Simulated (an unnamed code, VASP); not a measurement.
**Cross-check of ThTi2O6 (ThTi2O6 (C2/m)) between VASP and the unnamed code**

One calculation is typed for both programs; each brings its own data sets and cutoff. How far apart do they land? The cell is taken from a series of runs on this material, whose earlier steps may have relaxed, scaled, displaced or heated it; both programs get it as it stands.

Program: the unnamed code. Level of theory: plane waves, with VASP 6.6.1 beside it; single point at PBE. Results are calculated unless marked as measured.

### Step 1. Starting point

The cell holds 108 atoms: 12 Th, 24 Ti and 72 O. Cell: a = 9.822 Å, b = 11.472 Å, c = 14.072 Å, α = 90.0°, β = 118.8°, γ = 90.0°. It derives from ThTi2O6 (C2/m), repeated 1×3×2. As first built, before any earlier steps moved the atoms (in the runner's words): ThTi2O6, space group C2/m, measured structure (Crystallography Open Database), 1 x 3 x 2 conventional cells; every coordinate displaced by a Gaussian of 0.01 A.

### Step 2. VASP: single point, PBE

With cell and atoms fixed, the geometry can't cause a difference; cores, projectors, grids and the points listed under the comparison can.

Lines of VASP's logs that name or quote its potential files are left out.

File INCAR:

```
SYSTEM = ThTi2O6
PREC = Accurate
ENCUT = 520
EDIFF = 1E-05
NELM = 200
ISMEAR = 0
SIGMA = 0.05
LREAL = Auto
ALGO = All
GGA = PE
NBANDS = 507
LASPH = .TRUE.
LORBIT = 11
LWAVE = .FALSE.
LCHARG = .FALSE.
ISIF = 2
```

File POSCAR:

```
ThTi2O6
1.0
    9.8220000000      0.0000000000      0.0000000000
    0.0000000000     11.4720000000      0.0000000000
   -6.7878400000      0.0000000000     12.3266500000
Th Ti O
12 24 72
Direct
    0.0008500000      0.9980100000      0.9990000000
    0.4902900000      0.1696900000      0.9947200000
    0.9973600000      0.0034800000      0.4983600000
    0.5127000000      0.1610000000      0.5019200000
    0.0059800000      0.3360400000      0.9973700000
    0.4897000000      0.5025300000      0.0048600000
    0.9872200000      0.3374600000      0.4938300000
    0.4895300000      0.4932800000      0.5010400000
    0.0048500000      0.6664100000      0.9983400000
    0.5022600000      0.8341900000      0.9951200000
    0.0048600000      0.6697200000      0.4984900000
    0.5154200000      0.8263000000      0.5019200000
    0.8222600000      0.9978400000      0.1966200000
    0.1799500000      0.9950100000      0.3039400000
    0.3222800000      0.1698600000      0.2025700000
    0.6733900000      0.1669700000      0.3000500000
    0.8264300000      0.9983800000      0.7037100000
    0.1753600000      0.9998900000      0.8017600000
    0.3217400000      0.1658000000      0.6986100000
    0.6750800000      0.1693900000      0.8016300000
    0.8199600000      0.3340300000      0.1935700000
    0.1664000000      0.3319800000      0.3009700000
    0.3235400000      0.5012800000      0.2016500000
    0.6765800000      0.5016000000      0.3096300000
    0.8238200000      0.3355300000      0.6974600000
    0.1739500000      0.3355500000      0.8057600000
    0.3312600000      0.4966700000      0.7053600000
    0.6778100000      0.5003400000      0.8049400000
    0.8245600000      0.6605300000      0.1968000000
    0.1784500000      0.6736700000      0.3044000000
[... 72 atom lines left out ...]
    0.4822200000      0.8458100000      0.6534200000
    0.5195500000      0.8461800000      0.8440700000
    0.6567000000      0.6532800000      0.5554000000
    0.3316000000      0.6800800000      0.9508100000
    0.1493300000      0.8389300000      0.5514000000
    0.8429500000      0.8251000000      0.9480900000
```

File KPOINTS:

```
Automatic mesh
0
Gamma
1 1 1
0 0 0
```

PAW data sets: Th, Ti_sv and O (PBE family, release 64).

Started as:

```console
$ export OMP_NUM_THREADS=5
$ mpirun -np 1 vasp_gam
```

Numbers of over 12 decimals in the logs are rounded to 6 here.

The log of the run:

```text
[banner, memory and clock lines left out]
running    1 mpi-ranks, on    1 nodes
[...]
Offloading initialized ...    1 GPUs detected
[...]
LDA part: xc-table for (Slater+PW92), standard interpolation
 POSCAR, INCAR and KPOINTS ok, starting setup
[...]
entering main loop
       N       E                     dE             d eps       ncg     rms           ort
DAV:   1     0.170599941145E+05    0.17060E+05   -0.48853E+05   507   0.209E+03
DAV:   2     0.397708291691E+04   -0.13083E+05   -0.12645E+05   507   0.620E+02
DAV:   3    -0.529294108685E+03   -0.45064E+04   -0.43496E+04   507   0.291E+02
DAV:   4    -0.122402194725E+04   -0.69473E+03   -0.69198E+03   507   0.127E+02
DAV:   5    -0.126238437172E+04   -0.38362E+02   -0.38329E+02   507   0.285E+01
SDA:   6    -0.373149584786E+03    0.88923E+03   -0.38329E+02   507   0.339E+04   0.000E+00
 gam= 0.000 g(H,U,f)=  0.318E+04 0.210E+03 0.379E-25 ort(H,U,f) = 0.000E+00 0.000E+00 0.000E+00
 gam= 0.000 trial= 0.400  step=  0.2840 mean=  0.4000
[...]
gam= 0.928 trial= 0.598  step=  0.7244 mean=  0.5977
CGA:  36    -0.991041295876E+03   -0.17899E-04   -0.17838E-04   507   0.408E-04   0.975E-06
 gam= 0.887 g(H,U,f)=  0.390E-04 0.179E-05 0.199E-17 ort(H,U,f) = 0.219E-05-0.122E-05-0.253E-17
 gam= 0.887 trial= 0.610  step=  0.9763 mean=  0.6104
CGA:  37    -0.991041314762E+03   -0.18886E-04   -0.20348E-04   507   0.416E-04  -0.798E-05
 gam= 1.020 g(H,U,f)=  0.399E-04 0.173E-05 0.226E-21 ort(H,U,f) =-0.666E-05-0.132E-05 0.181E-20
 gam= 1.020 trial= 0.647  step=  0.7928 mean=  0.6470
CGA:  38    -0.991041327513E+03   -0.12751E-04   -0.13271E-04   507   0.402E-04  -0.712E-05
 gam= 0.965 g(H,U,f)=  0.375E-04 0.263E-05 0.728E-18 ort(H,U,f) =-0.589E-05-0.123E-05-0.448E-18
 gam= 0.965 trial= 0.662  step=  0.6348 mean=  0.6615
CGA:  39    -0.991041338088E+03   -0.10575E-04   -0.10567E-04   507   0.263E-04  -0.589E-06
 gam= 0.655 g(H,U,f)=  0.249E-04 0.144E-05 0.149E-17 ort(H,U,f) =-0.872E-06 0.282E-06-0.128E-17
 gam= 0.655 trial= 0.659  step=  0.5381 mean=  0.6589
CGA:  40    -0.991041344921E+03   -0.68337E-05   -0.69746E-05   507   0.156E-04   0.233E-05
 gam= 0.595 g(H,U,f)=  0.148E-04 0.880E-06 0.723E-38 ort(H,U,f) = 0.205E-05 0.284E-06 0.349E-37
 gam= 0.595 trial= 0.647  step=  0.5836 mean=  0.6468
 final diagonalization occupied
   1 F= -.99104134E+03 E0= -.99104134E+03  d E =-.162485E-31
```

OUTCAR, selected parts (step 2):

```text
  Total       11.1129393     44.6197124     14.5198776      0.6205748      1.0949452     -2.8403327
  in kB       12.8190367     51.4698872     16.7490201      0.7158477      1.2630450     -3.2763906
  external PRESSURE =      27.0126480 kB  Pullay stress =       0.0000000 kB

 POSITION                                       TOTAL-FORCE (eV/Angst)
 -----------------------------------------------------------------------------------
     -6.77270     11.44917     12.31432        -0.578454      0.497744      0.650765
     -1.93637      1.94668     12.26157        -0.465891     -0.449759      0.491337
      6.41328      0.03992      6.14311        -0.011182      0.105308      0.433788
      1.62879      1.84699      6.18699        -1.221391      0.722859      0.578007
     -6.71125      3.85505     12.29423        -0.231364     -1.443488      1.453583
      4.77684      5.76502      0.05991        -0.547111      0.315064     -0.752752
      6.34444      3.87134      6.08727         0.371018      0.076869      0.964090
      1.40718      5.65891      6.17614        -0.191317      0.306632     -0.630301
     -6.72894      7.64506     12.30619        -0.279952     -0.937131      0.953653
[...]
4.96867      3.89038      3.76333         0.606819     -0.157167     -0.314867
      8.48133      3.84266      1.84444         0.114167      0.076689      0.397893
     -2.14491      3.79735      4.20265        -0.569033      0.120126      0.072947
      3.68371      5.90797      2.01060        -0.845274     -0.403809      0.824184
[...]
-----------------------------------------------------------------------------------
    total drift:                               -0.004205     -0.005800      0.007124

  FREE ENERGIE OF THE ION-ELECTRON SYSTEM (eV)
  ---------------------------------------------------
  free  energy   TOTEN  =      -991.0413449212 eV

  energy  without entropy=     -991.0413449212  energy(sigma->0) =     -991.04134492

[... 3 further parts left out ...]
[key lines of the parts left out:]
E-fermi :   3.9776
```

This run has no spin polarisation, so a moment on Ti, if there is one, isn't seen.

### Step 3. The unnamed code: single point, PBE

The unnamed code runs on its default PAW (the set named soft_2) files.

The same cell, functional, mesh and smearing now go to the unnamed code, which takes its cutoff from its data sets.

File input.yaml:

```yaml
crystal:
  lattice:
    - [9.822, 0.0, 0.0]
    - [0.0, 11.472, 0.0]
    - [-6.78784, 0.0, 12.32665]
  atoms:
    - { symbol: Th, position: [0.00085, 0.99801, 0.999] }
    - { symbol: Th, position: [0.49029, 0.16969, 0.99472] }
    - { symbol: Ti, position: [0.82226, 0.99784, 0.19662] }
    - { symbol: Ti, position: [0.17995, 0.99501, 0.30394] }
    - { symbol: Ti, position: [0.32228, 0.16986, 0.20257] }
    - { symbol: Ti, position: [0.67339, 0.16697, 0.30005] }
    - { symbol: O, position: [0.79349, 0.16424, 0.20109] }
    - { symbol: O, position: [0.20444, 0.16543, 0.29679] }
    - { symbol: O, position: [0.29199, 0.99731, 0.20386] }
    - { symbol: O, position: [0.70031, 0.0009, 0.2998] }
    - { symbol: O, position: [0.98374, 0.99557, 0.15942] }
    - { symbol: O, position: [0.02042, 0.97903, 0.34561] }
    - { symbol: O, position: [0.48482, 0.16619, 0.15711] }
    - { symbol: O, position: [0.53051, 0.15804, 0.34983] }
    - { symbol: O, position: [0.64769, 0.00783, 0.0528] }
    - { symbol: O, position: [0.35119, 0.99713, 0.44772] }
    - { symbol: O, position: [0.16851, 0.16054, 0.05181] }
    - { symbol: O, position: [0.85002, 0.17108, 0.44983] }
    - { symbol: Th, position: [0.99736, 0.00348, 0.49836] }
    - { symbol: Th, position: [0.5127, 0.161, 0.50192] }
    - { symbol: Ti, position: [0.82643, 0.99838, 0.70371] }
    - { symbol: Ti, position: [0.17536, 0.99989, 0.80176] }
    - { symbol: Ti, position: [0.32174, 0.1658, 0.69861] }
    - { symbol: Ti, position: [0.67508, 0.16939, 0.80163] }
    - { symbol: O, position: [0.78194, 0.16581, 0.69853] }
    - { symbol: O, position: [0.2116, 0.17205, 0.80402] }
    - { symbol: O, position: [0.28115, 0.00123, 0.70353] }
    - { symbol: O, position: [0.73627, 0.99719, 0.81086] }
    - { symbol: O, position: [0.98027, 0.00528, 0.66188] }
    - { symbol: O, position: [0.02346, 0.99954, 0.84777] }
[... 72 atom lines left out ...]
    - { symbol: O, position: [0.48222, 0.84581, 0.65342] }
    - { symbol: O, position: [0.51955, 0.84618, 0.84407] }
    - { symbol: O, position: [0.6567, 0.65328, 0.5554] }
    - { symbol: O, position: [0.3316, 0.68008, 0.95081] }
    - { symbol: O, position: [0.14933, 0.83893, 0.5514] }
    - { symbol: O, position: [0.84295, 0.8251, 0.94809] }
kpoints:
  mp_grid: { grid: [1, 1, 1] }
hamiltonian:
  xc: pbe
scf:
  occupations: { method: gaussian, width: 0.05 }
output:
  forces: true
  stress: true
  populations: true
  dos:
    method: { smearing: { sigma: 0.08 } }
    de: 0.1
    projected: { site_lists: { O: [O], Th: [Th], Ti: [Ti] } }
  eigenvalues: true
  write_density: true
  write_potential: true
  volumetric_format: npy
```

Started as:

```console
$ dft run input.yaml --threads 4 --pin off --max-ram 8192MiB --backend cpu --events-out ev --progress --plain --runs-dir out
```

The log of the run:

```text
Th: projections on atomic orbitals take those of the free atom [Xe 4f14 5d10] 5f0 6s2 6p6 6d2 7s2, of charge +0.00 (hamiltonian.pseudopotentials.projection_atoms); the dataset's partial waves leave at most 9.8e-5 of an orbital's norm unspanned inside its sphere
Engine: dft, aarch64-unknown-linux-gnu
Pseudopotentials: kind: paw
Pseudopotential: Th, paw, valence charge 12, recommended cutoff 420 eV (normal), Th.paw
Pseudopotential: Ti, paw, valence charge 12, recommended cutoff 420 eV (normal), Ti.paw
Pseudopotential: O, paw, valence charge 6, recommended cutoff 420 eV (normal), O.paw
Functional definition: PBE
  parameter kappa = 0.804
  parameter beta = 0.066725
  exchange = pbe_x(kappa = kappa, mu = beta*pi^2/3)
  correlation = pbe_c(beta = beta)
Crystal: 108 atoms, lattice volume = 1388.942 Å³
Basis set: ecut = 420 eV, 27193 PW (Γ), exchange–correlation on 144×160×192 points (8 copies of the dense FFT grid, shifted against one another)
Bands: 540, of which v1, the nominal top of the filled ones, is band 432 counted from 1 (431 counted from 0)
Symmetry: 1 space group operations
Space group: P1 (ITA 1), of the structure as read, at distance tolerance 1.1e-4 Å
k-points: 1
Non-local potential: Th, projectors of the file, l = 0: 3, l = 1: 2, l = 2: 2, l = 3: 3
Non-local potential: Ti, projectors of the file, l = 0: 3, l = 1: 2, l = 2: 3, l = 3: 1
Non-local potential: O, projectors of the file, l = 0: 2, l = 1: 2, l = 2: 1
PAW form: soft (Blöchl's): semilocal exchange-correlation on the pseudo side does not see the compensation charge
PAW one-centre angular grid: Th, 590 points (default); XC on 64 Gauss nodes
PAW one-centre angular grid: Ti, 590 points (default); XC on 64 Gauss nodes
PAW one-centre angular grid: O, 110 points (default); XC on 64 Gauss nodes
Initial density: superposition of atomic densities (neutral atoms: chi_scale 0, normalization atom), corrected by the library's trained network
Initial wavefunctions: pseudopotential atomic-orbital guess
Functional: x = pbe(κ = 0.804, μ = 0.219515), c = pbe(β = 0.066725)
SCF iter   1: F=—  HF=-259828.492795 eV  |F-HF|=—  |Δ(HF+E_count)|=         —  Δρ=3.29e-3  dr2=8.92e-2  ethr=1.77e-3  ⟨swp⟩=5.0  Hψ=2056  notcnv=0  defer=19
preconditioner: auto → Resta (q_TF=auto, 2.521 Å⁻¹)  ε∞=6.5  [insulator: Δε(μ)=2.703 eV  Ē_g=10.837 eV  σ=0.050 eV  W_gap=1.00  n_scr=362 (ndim 8)  ℏωp=25.4 eV  f_vac=0.073  D(μ)=0.00/eV (n_scr^D=0)  ε∞_Penn≈6.5]
SCF iter   2: F=—  HF=-259828.518856 eV  |F-HF|=—  |Δ(HF+E_count)|=   2.61e-2  Δρ=1.77e-3  dr2=1.83e-2  ethr=1.03e-5  ⟨swp⟩=2.0  Hψ=1029  notcnv=0  defer=26
SCF iter   3: F=—  HF=-259828.530207 eV  |F-HF|=—  |Δ(HF+E_count)|=   1.14e-2  Δρ=8.77e-4  dr2=6.86e-3  ethr=2.11e-6  ⟨swp⟩=2.0  Hψ=652  notcnv=0  defer=26
SCF iter   4: F=—  HF=-259828.534123 eV  |F-HF|=—  |Δ(HF+E_count)|=   3.92e-3  Δρ=2.83e-4  dr2=1.28e-3  ethr=7.94e-7  ⟨swp⟩=2.0  Hψ=683  notcnv=0  defer=26
SCF iter   5: F=—  HF=-259828.534104 eV  |F-HF|=—  |Δ(HF+E_count)|=   1.91e-5  Δρ=1.15e-4  dr2=1.97e-4  ethr=1.48e-7  ⟨swp⟩=2.0  Hψ=651  notcnv=0  defer=26
SCF iter   6: F=—  HF=-259828.534125 eV  |F-HF|=—  |Δ(HF+E_count)|=   2.15e-5  Δρ=5.56e-5  dr2=5.15e-5  ethr=2.28e-8  ⟨swp⟩=2.0  Hψ=689  notcnv=0  defer=26
SCF iter   7: F=—  HF=-259828.535781 eV  |F-HF|=—  |Δ(HF+E_count)|=   1.66e-3  Δρ=2.41e-5  dr2=8.96e-6  ethr=5.96e-9  ⟨swp⟩=2.0  Hψ=855  notcnv=0  defer=26
SCF iter   8: F=—  HF=-259828.535784 eV  |F-HF|=—  |Δ(HF+E_count)|=   2.94e-6  Δρ=1.51e-5  dr2=3.79e-6  ethr=1.04e-9  ⟨swp⟩=2.0  Hψ=867  notcnv=0  defer=26
SCF iter   9: F=—  HF=-259828.535784 eV  |F-HF|=—  |Δ(HF+E_count)|=   7.22e-7  Δρ=4.62e-6  dr2=4.21e-7  ethr=4.39e-10  ⟨swp⟩=2.0  Hψ=867  notcnv=0  defer=26
SCF iter  10: F=—  HF=-259828.535785 eV  |F-HF|=—  |Δ(HF+E_count)|=   2.61e-7  Δρ=3.77e-6  dr2=2.15e-7  ethr=1.16e-11  ⟨swp⟩=22.0  Hψ=4433  notcnv=0
SCF iter  11: F=-259828.535785 eV  HF=-259828.535785 eV  |F-HF|=5.30e-9  |Δ(HF+E_count)|=   1.02e-8  Δρ=1.34e-6  dr2=2.60e-8  ethr=1.16e-11  ⟨swp⟩=7.0  Hψ=3272  notcnv=0
SCF 1 converged in 11 iterations: F = -259828.535785 eV  dr2 = 2.60e-8
  greatest PAW one-centre occupation: 0.999 electrons in one spin orbital (limit 2), on the Ti atom at site 21 (counted from 0), in its partial waves of l = 0
SCF converged after 11 iterations
Free energy (F): -259828.535785 eV
Harris-Foulkes:  -259828.535785 eV  (|F-HF|=5.30e-9)
Internal energy: -259828.535785 eV  (E = F + TS)
E sigma→0 (E₀):  -259828.535785 eV
Fermi energy:    9.833381 eV
--- Per-component energies (eV) ---
  E_band       = -5227.206700
  E_kinetic    = 21929.395187
  E_local      = -58625.867093  (includes V_loc(G=0)·N_el)
  E_nonlocal   = 5421.476227
  E_hartree    = 22543.144805
  E_xc         = -12376.863448
  E_vxc        = -11909.362938  (∫ρ·V_xc dr)
  E_paw        = -181042.863938  (= ΣΔE_a)
  E_vpaw       = -7129.315282  (= ΣTr[D̂ρ^β])
[...]
atom  94  Ti    -0.70232646     0.40146232     1.10092826
  atom  95  Ti     1.17789062     0.31803095    -0.82102512
  atom  96  Ti    -1.32963954     0.02818162     0.30889265
  atom  97  O     -0.47443572     0.30665229     0.89704660
  atom  98  O      0.87819698    -0.21824868    -0.64915465
  atom  99  O     -0.89192621    -0.87691782     0.49053485
  atom 100  O      0.72351698     0.41805201    -0.52347618
  atom 101  O     -0.20409034     0.04358138     0.35818625
  atom 102  O     -0.34666957     0.51480923    -0.88786672
  atom 103  O     -0.86299616    -0.38255143     0.66842970
  atom 104  O      1.12097277    -0.29738715    -1.10911464
  atom 105  O      0.11705314     0.22224080     1.00958694
  atom 106  O      0.69402830    -0.91210870    -0.68836884
  atom 107  O      0.67114469    -0.04503306     1.11180075
  atom 108  O     -0.22593965     0.39211957    -0.57741744
  max |Σ_I F_I| component: 3.52e-5 eV/Å
--- Stress (GPa, compression-positive) ---
        0.821852       0.061605      -0.343633
        0.061605       4.590996       0.123334
       -0.343632       0.123334       1.185941
  P = ⅓ Tr σ = 2.1996 GPa (21.996 kbar)
--- Band table (eV) ---
  k-point 0: bands = [... 428 lower, 8.4105, 8.4473, 8.4778, 8.4890, 11.1777, 11.3743, 11.3943, 11.4859, ... 104 higher]
--- Löwdin populations: 108 sites ---
  site symbol       q [e]
     0     Th     10.8886
     1     Th     10.9144
     2     Ti     10.6647
     3     Ti     10.6499
     4     Ti     10.6475
     5     Ti     10.6627
     6      O      6.6845
     7      O      6.6836
     8      O      6.6657
     9      O      6.6485
    10      O      6.5891
    11      O      6.6003
    12      O      6.5898
    13      O      6.5519
    14      O      6.5333
    15      O      6.5577
    16      O      6.5483
    17      O      6.5333
    18     Th     10.8809
    19     Th     10.9018
    20     Ti     10.6509
    21     Ti     10.6679
    22     Ti     10.6579
    23     Ti     10.6639
[...]
100      O      6.5928
   101      O      6.5642
   102      O      6.6130
   103      O      6.5733
   104      O      6.5481
   105      O      6.5633
   106      O      6.5197
   107      O      6.5356
  spilling = 0.003174 (of n_electrons = 864.000000)
```

Run time: 51 s. Hardware: 4 threads of Arm Neoverse V1, shared host; peak memory 2.3 GiB.

### Step 4. Side by side

Known differences besides the potentials themselves: the cutoff is 420 eV in the unnamed code and 520 eV in VASP (PREC = Accurate, projectors in real space). Total energies have different zeros and are not compared.

Both answers:

```csv
quantity,unnamed code,VASP,difference
pressure (GPa),2.20,2.70,-0.50
gap on the k mesh (eV),2.689,2.673,+0.016
```

Forces on 10 of the 108 atoms, those with the largest forces and the largest differences (eV/Å; atoms numbered as in POSCAR):

```csv
atom,"unnamed code x, y, z","VASP x, y, z"
Th5,"-0.216, -1.407, 1.399","-0.231, -1.443, 1.454"
Ti15,"0.883, -0.719, -1.797","0.892, -0.725, -1.769"
Ti32,"-2.152, 0.022, 1.021","-2.165, 0.036, 1.003"
Ti33,"0.960, -0.183, -1.460","0.934, -0.166, -1.453"
O57,"0.749, -1.389, 1.235","0.777, -1.432, 1.222"
O65,"0.046, 0.075, 0.443","0.114, 0.077, 0.398"
O66,"-0.502, 0.121, 0.028","-0.569, 0.120, 0.073"
O72,"-0.659, -0.625, -1.495","-0.674, -0.624, -1.469"
O78,"1.625, -0.249, -1.542","1.635, -0.248, -1.558"
O89,"0.148, -0.220, -0.151","0.211, -0.218, -0.200"
```

The forces differ by 23 meV/Å r.m.s., which is 3.4 % of the r.m.s. force of 0.68 eV/Å (both taken over all components). A gap on the mesh is an upper bound, since the band edges may lie between its points; neither run holds spin-orbit coupling, which can move the band edges of a compound of Th.

### Step 5. Summary of results

| Quantity | Value |
| --- | --- |
| r.m.s. force difference (single point, PBE) | 3.4 % of the r.m.s. force |
| difference in pressure (single point, PBE) | -0.50 GPa |

**Reading.** The r.m.s. force difference is 3.4 % of the r.m.s. force (single point, PBE), beyond the 3 % picked in this series as the mark of a large difference. What causes the difference of the single point, PBE pair stays open here. Such differences can come from data sets, numerical settings and the points named under the comparisons, not from the functional's error against experiment.

[Lines on the potential files, build, host, timing and source positions are cut from VASP's logs without a mark.]

[Logs are printed without paths, hosts, clocks, repeated set-up lines and the standing remarks that a program may print on its own settings, such as how far it seeks lower states.]

[Hosts, paths, dates, database ids (printed as entryN), source tags and the programs' standing remarks are cut or masked in the printed files.]
